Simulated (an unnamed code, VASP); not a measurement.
# ZnS (F-43m) in two plane-wave programs

One calculation is typed for both programs; each brings its own data sets. How far apart do they land? The cell is taken from a series of runs on this material, whose earlier steps may have relaxed, scaled, displaced or heated it; both programs get it as it stands.

Main program and level: unnamed code; plane waves, with VASP 6.6.1 beside it; r2SCAN.

**1. The structure**

It takes space group F-43m (No. 216, cubic). The conventional cell has a = 5.390 Å, b = 5.390 Å, c = 5.390 Å, α = 90.00°, β = 90.00°, γ = 90.00°. S has 4 Zn at 2.33 Å nearest. Zn has 4 S at 2.33 Å nearest. Farther neighbours and most contacts between anions are not listed. That group holds within 0.01 Å; judged at 0.001 Å it is R3m (No. 160).

**2. The unnamed code: single point, r2SCAN**

The unnamed code runs on its PAW soft_1 files.

With cell and atoms fixed, the geometry can't cause a difference; cores, projectors, grids and the points listed under the comparison can.

Contents of input.yaml:

```yaml
crystal:
  lattice:
    - [0.0, 2.69516126, 2.69516126]
    - [2.69516126, 0.0, 2.69516126]
    - [2.69516126, 2.69516126, 0.0]
  atoms:
    - { symbol: S, position: [0.7501361422437, 0.7501361422437, 0.7501361422437] }
    - { symbol: Zn, position: [0.9998638577563, 0.9998638577563, 0.9998638577563] }
basis:
  ecutwfc: 500.0
  ecutrho_ratio: 4
  xc_grid: 2
  fft_grid_basis: typed
  precision: f64
kpoints:
  mp_grid: { grid: [6, 6, 6], shift: [0.5, 0.5, 0.5] }
  band_path: { path: [VBM, CBM], npoints: 1 }
hamiltonian:
  xc: r2scan
  pseudopotentials:
    kind: paw
    paw: { folder: soft_1, S: "soft_1/S.paw", Zn: "soft_1/Zn.paw" }
scf:
  max_iter: 100
  self_checks: high
  occupations: { method: fixed }
output:
  forces: true
checkpoint:
  write: "../host.semi.run"
  compress: false
  write_wavefunctions: true
  write_every: 100000
```

Launch:

```bash
> dft run input.yaml --threads 32 --pin off --max-ram 84787MiB --backend cuda --events-out ev --progress --plain --runs-dir out --max-vram 78GiB
```

Numbers of over 12 decimals in the logs are rounded to 6 here.

The log of the run:

```text
Engine: dft, aarch64-unknown-linux-gnu
Pseudopotentials: kind: paw
Pseudopotential: S, paw, valence charge 6, recommended cutoff 500 eV (meta_gga), soft_1/S.paw
Pseudopotential: Zn, paw, valence charge 12, recommended cutoff 500 eV (meta_gga), soft_1/Zn.paw
Functional definition: r2SCAN
  parameter k0 = 0.174
  parameter k1 = 0.065
  parameter a1 = 4.9479
  exchange = r2scan_x(k0 = k0, k1 = k1, a1 = a1)
  correlation = r2scan_c
device memory: the entry about to start is reckoned to put 0.6 GiB on a device that reports 170.5 GiB free (of which the cap on the GPU budget leaves the run 78.0 GiB)
GPU FFT provider: cuFFT
GPU libraries: cuBLAS 13.8.1, cuFFT 12.4.0, cuSOLVER 12.3.2
Crystal: 2 atoms, lattice volume = 39.155 Å³
Basis set: ecut = 500 eV, 965 PW (Γ), exchange–correlation on 60×60×60 points (8 copies of the dense FFT grid, shifted against one another)
Bands: 13, of which v1, the nominal top of the filled ones, is band 9 counted from 1 (8 counted from 0)
Symmetry: 6 space group operations
Space group: R3m (ITA 160), of the structure as read, at distance tolerance 3.4e-5 Å
k-points: 28 of 216 (time reversal used)
Non-local potential: S, projectors of the file, l = 0: 2, l = 1: 2, l = 2: 1
Non-local potential: Zn, projectors of the file, l = 0: 2, l = 1: 2, l = 2: 3, l = 3: 1
PAW form: soft (Blöchl's): semilocal exchange-correlation on the pseudo side does not see the compensation charge
PAW frozen core: S, regenerated for the run's functional (the file was generated under x = pbe(κ = 0.804, μ = 0.219515), c = pbe(β = 0.066725))
PAW frozen core: Zn, regenerated for the run's functional (the file was generated under x = pbe(κ = 0.804, μ = 0.219515), c = pbe(β = 0.066725))
PAW one-centre angular grid: S, 302 points (default); XC on 160 Gauss nodes
PAW one-centre angular grid: Zn, 590 points (default); XC on 160 Gauss nodes
Initial density: superposition of atomic densities (chi_scale 0.1, normalization cell, long waves kept (reshape's long-wave potential 0.00 eV rms))
Initial wavefunctions: pseudopotential atomic-orbital guess
GPU buffer pool allocated for 27000 grid points (all kernels)
GPU transforms: local potential: pruned to the plane-wave sphere, on 27×27×27; band sums: pruned to the plane-wave sphere, on 30×30×30
Functional: x = r2scan, c = r2scan; τ floored in thin density (d = 2e-4 eV/Å³)
SCF iter   1: F=—  HF=-4233.503426 eV  |Δ(HF+E_count)|=         —  Δρ=5.35e-2  dr2=5.91e-1  dr2_τ=1.40e-2  Hψ=2179
preconditioner: auto → none  [insulator: Δε(μ)=3.287 eV  Ē_g=13.425 eV  n_scr=14 (ndim 8)  ℏωp=25.2 eV  f_vac=0.000  ε∞_Penn≈4.5]
SCF iter   2: F=—  HF=-4233.459914 eV  |Δ(HF+E_count)|=   4.35e-2  Δρ=1.59e-2  dr2=6.37e-2  dr2_τ=1.45e-3  Hψ=884
SCF iter   3: F=—  HF=-4233.453763 eV  |Δ(HF+E_count)|=   6.15e-3  Δρ=1.31e-2  dr2=3.10e-2  dr2_τ=4.49e-4  Hψ=871
SCF iter   4: F=—  HF=-4233.451951 eV  |Δ(HF+E_count)|=   1.81e-3  Δρ=1.96e-3  dr2=9.68e-4  dr2_τ=7.92e-5  Hψ=645
SCF iter   5: F=—  HF=-4233.452107 eV  |Δ(HF+E_count)|=   1.55e-4  Δρ=5.43e-4  dr2=6.59e-5  dr2_τ=2.06e-6  Hψ=887
SCF iter   6: F=—  HF=-4233.452122 eV  |Δ(HF+E_count)|=   1.51e-5  Δρ=3.75e-5  dr2=7.42e-7  dr2_τ=2.48e-8  Hψ=622
SCF iter   7: F=-4233.452122 eV  HF=-4233.452122 eV  |Δ(HF+E_count)|=   1.14e-7  Δρ=8.72e-6  dr2=1.41e-8  dr2_τ=6.20e-10  Hψ=2448
SCF 1 converged in 7 iterations: F = -4233.452122 eV  dr2 = 1.41e-8
  greatest PAW one-centre occupation: 0.983 electrons in one spin orbital (limit 2), on the Zn atom at site 1 (counted from 0), in its partial waves of l = 2
device memory: the entry about to start is reckoned to put 0.7 GiB on a device that reports 170.4 GiB free (of which the cap on the GPU budget leaves the run 78.0 GiB)
NSCF: frozen V_eff on 28 k-points, pencils in batches of 32, up to order 52
the band table was solved once the SCF had ended and its energy, with any forces and stress, was formed, with the checks that follow a solve (2380 applications of the Hamiltonian). They found nothing against the state; the energy, forces and stress were not computed again (output.eigenvalues in the input reference)
device memory: the entry about to start is reckoned to put 0.5 GiB on a device that reports 170.4 GiB free (of which the cap on the GPU budget leaves the run 78.0 GiB)
NSCF: frozen V_eff on 32 k-points, pencils in batches of 32, up to order 60
device memory: the entry about to start is reckoned to put 0.5 GiB on a device that reports 170.4 GiB free (of which the cap on the GPU budget leaves the run 78.0 GiB)
NSCF: frozen V_eff on 32 k-points, pencils in batches of 32, up to order 60
device memory: the entry about to start is reckoned to put 0.5 GiB on a device that reports 170.4 GiB free (of which the cap on the GPU budget leaves the run 78.0 GiB)
NSCF: frozen V_eff on 32 k-points, pencils in batches of 32, up to order 60
device memory: the entry about to start is reckoned to put 0.4 GiB on a device that reports 170.4 GiB free (of which the cap on the GPU budget leaves the run 78.0 GiB)
NSCF: frozen V_eff on 10 k-points, pencils in batches of 32, up to order 60
device memory: the entry about to start is reckoned to put 0.8 GiB on a device that reports 170.4 GiB free (of which the cap on the GPU budget leaves the run 78.0 GiB)
NSCF: frozen V_eff on 3 k-points
device memory: the entry about to start is reckoned to put 0.8 GiB on a device that reports 170.4 GiB free (of which the cap on the GPU budget leaves the run 78.0 GiB)
NSCF: frozen V_eff on 3 k-points
device memory: the entry about to start is reckoned to put 0.8 GiB on a device that reports 170.4 GiB free (of which the cap on the GPU budget leaves the run 78.0 GiB)
NSCF: frozen V_eff on 3 k-points
device memory: the entry about to start is reckoned to put 0.8 GiB on a device that reports 170.4 GiB free (of which the cap on the GPU budget leaves the run 78.0 GiB)
NSCF: frozen V_eff on 3 k-points
device memory: the entry about to start is reckoned to put 0.8 GiB on a device that reports 170.4 GiB free (of which the cap on the GPU budget leaves the run 78.0 GiB)
NSCF: frozen V_eff on 3 k-points
device memory: the entry about to start is reckoned to put 0.6 GiB on a device that reports 170.4 GiB free (of which the cap on the GPU budget leaves the run 78.0 GiB)
NSCF: frozen V_eff on 2 k-points
SCF converged after 7 iterations
Free energy (F): -4233.452122 eV
Harris-Foulkes:  -4233.452122 eV  (|F-HF|=2.85e-9)
Internal energy: -4233.452122 eV  (E = F + TS)
E sigma→0 (E₀):  -4233.452122 eV
Fermi energy:    5.520722 eV
--- Per-component energies (eV) ---
  E_band       = -1.603157
  E_kinetic    = 251.813391
  E_local      = -2269.691639  (includes V_loc(G=0)·N_el)
  E_nonlocal   = 860.787586
  E_hartree    = 867.776660
  E_xc         = -153.912159
  E_vxc        = -140.429473  (∫ρ·V_xc dr)
  E_paw        = -2533.374368  (= ΣΔE_a)
  E_vpaw       = -446.457365  (= ΣTr[D̂ρ^β])
  E_aug_tail   = 0.000068  (compensation charges beyond the density's cutoff)
  E_vtau       = 6.816432  (kinetic-family band-sum trace: ∫τ·v_τ [+ j·A + Jᵃ·Aᵃ] dr)
  E_ewald      = -1256.559276
  E_core_change = -0.292384  (= ΣΔE_core)
  E_smearing   = -0.000000  (= −TS)
  E_closure    = 0.000000  (closes the sum)
  Σ components = -4233.452122   (vs F -4233.452122, Δ=0.00e0)
--- Forces (eV/Å), atoms counted from 1 ---
  atom   1  S     -0.00752899    -0.00752899    -0.00752899
  atom   2  Zn     0.00752956     0.00752956     0.00752956
  max |Σ_I F_I| component: 5.73e-7 eV/Å
--- Band table (eV; the first three rows and the last of 28) ---
  k-point 0: bands = [... 5 lower, -0.3955, 5.0253, 5.5207, 5.5207, 8.7269, 12.3762, 12.5768, 12.5768]
  k-point 1: bands = [... 5 lower, -0.3837, 3.4488, 4.8216, 5.3499, 9.7985, 12.2929, 12.9273, 13.2738]
  k-point 2: bands = [... 5 lower, -0.3601, 1.3211, 4.3714, 4.8761, 9.8774, 12.8834, 13.1437, 14.1638]
  k-point 27: bands = [... 5 lower, -0.1875, 0.4866, 3.5481, 4.4273, 10.4485, 12.2805, 13.7382, 14.9364]
```

Wall time 2.1 s (1 × NVIDIA GB200 (shared by up to 2 runs) with 32 threads of Arm Neoverse V2, shared host); peak memory 1.1 GiB.

(Part 1 of 2 ends here.)

[Lines on the potential files, build, host, timing and source positions are cut from VASP's logs without a mark.]

[Logs are printed without paths, hosts, clocks, repeated set-up lines and the standing remarks that a program may print on its own settings, such as how far it seeks lower states.]

[Hosts, paths, dates, database ids (printed as entryN), source tags and the programs' standing remarks are cut or masked in the printed files.]

[VASP runs that did not converge can be left out without a line of their own.]
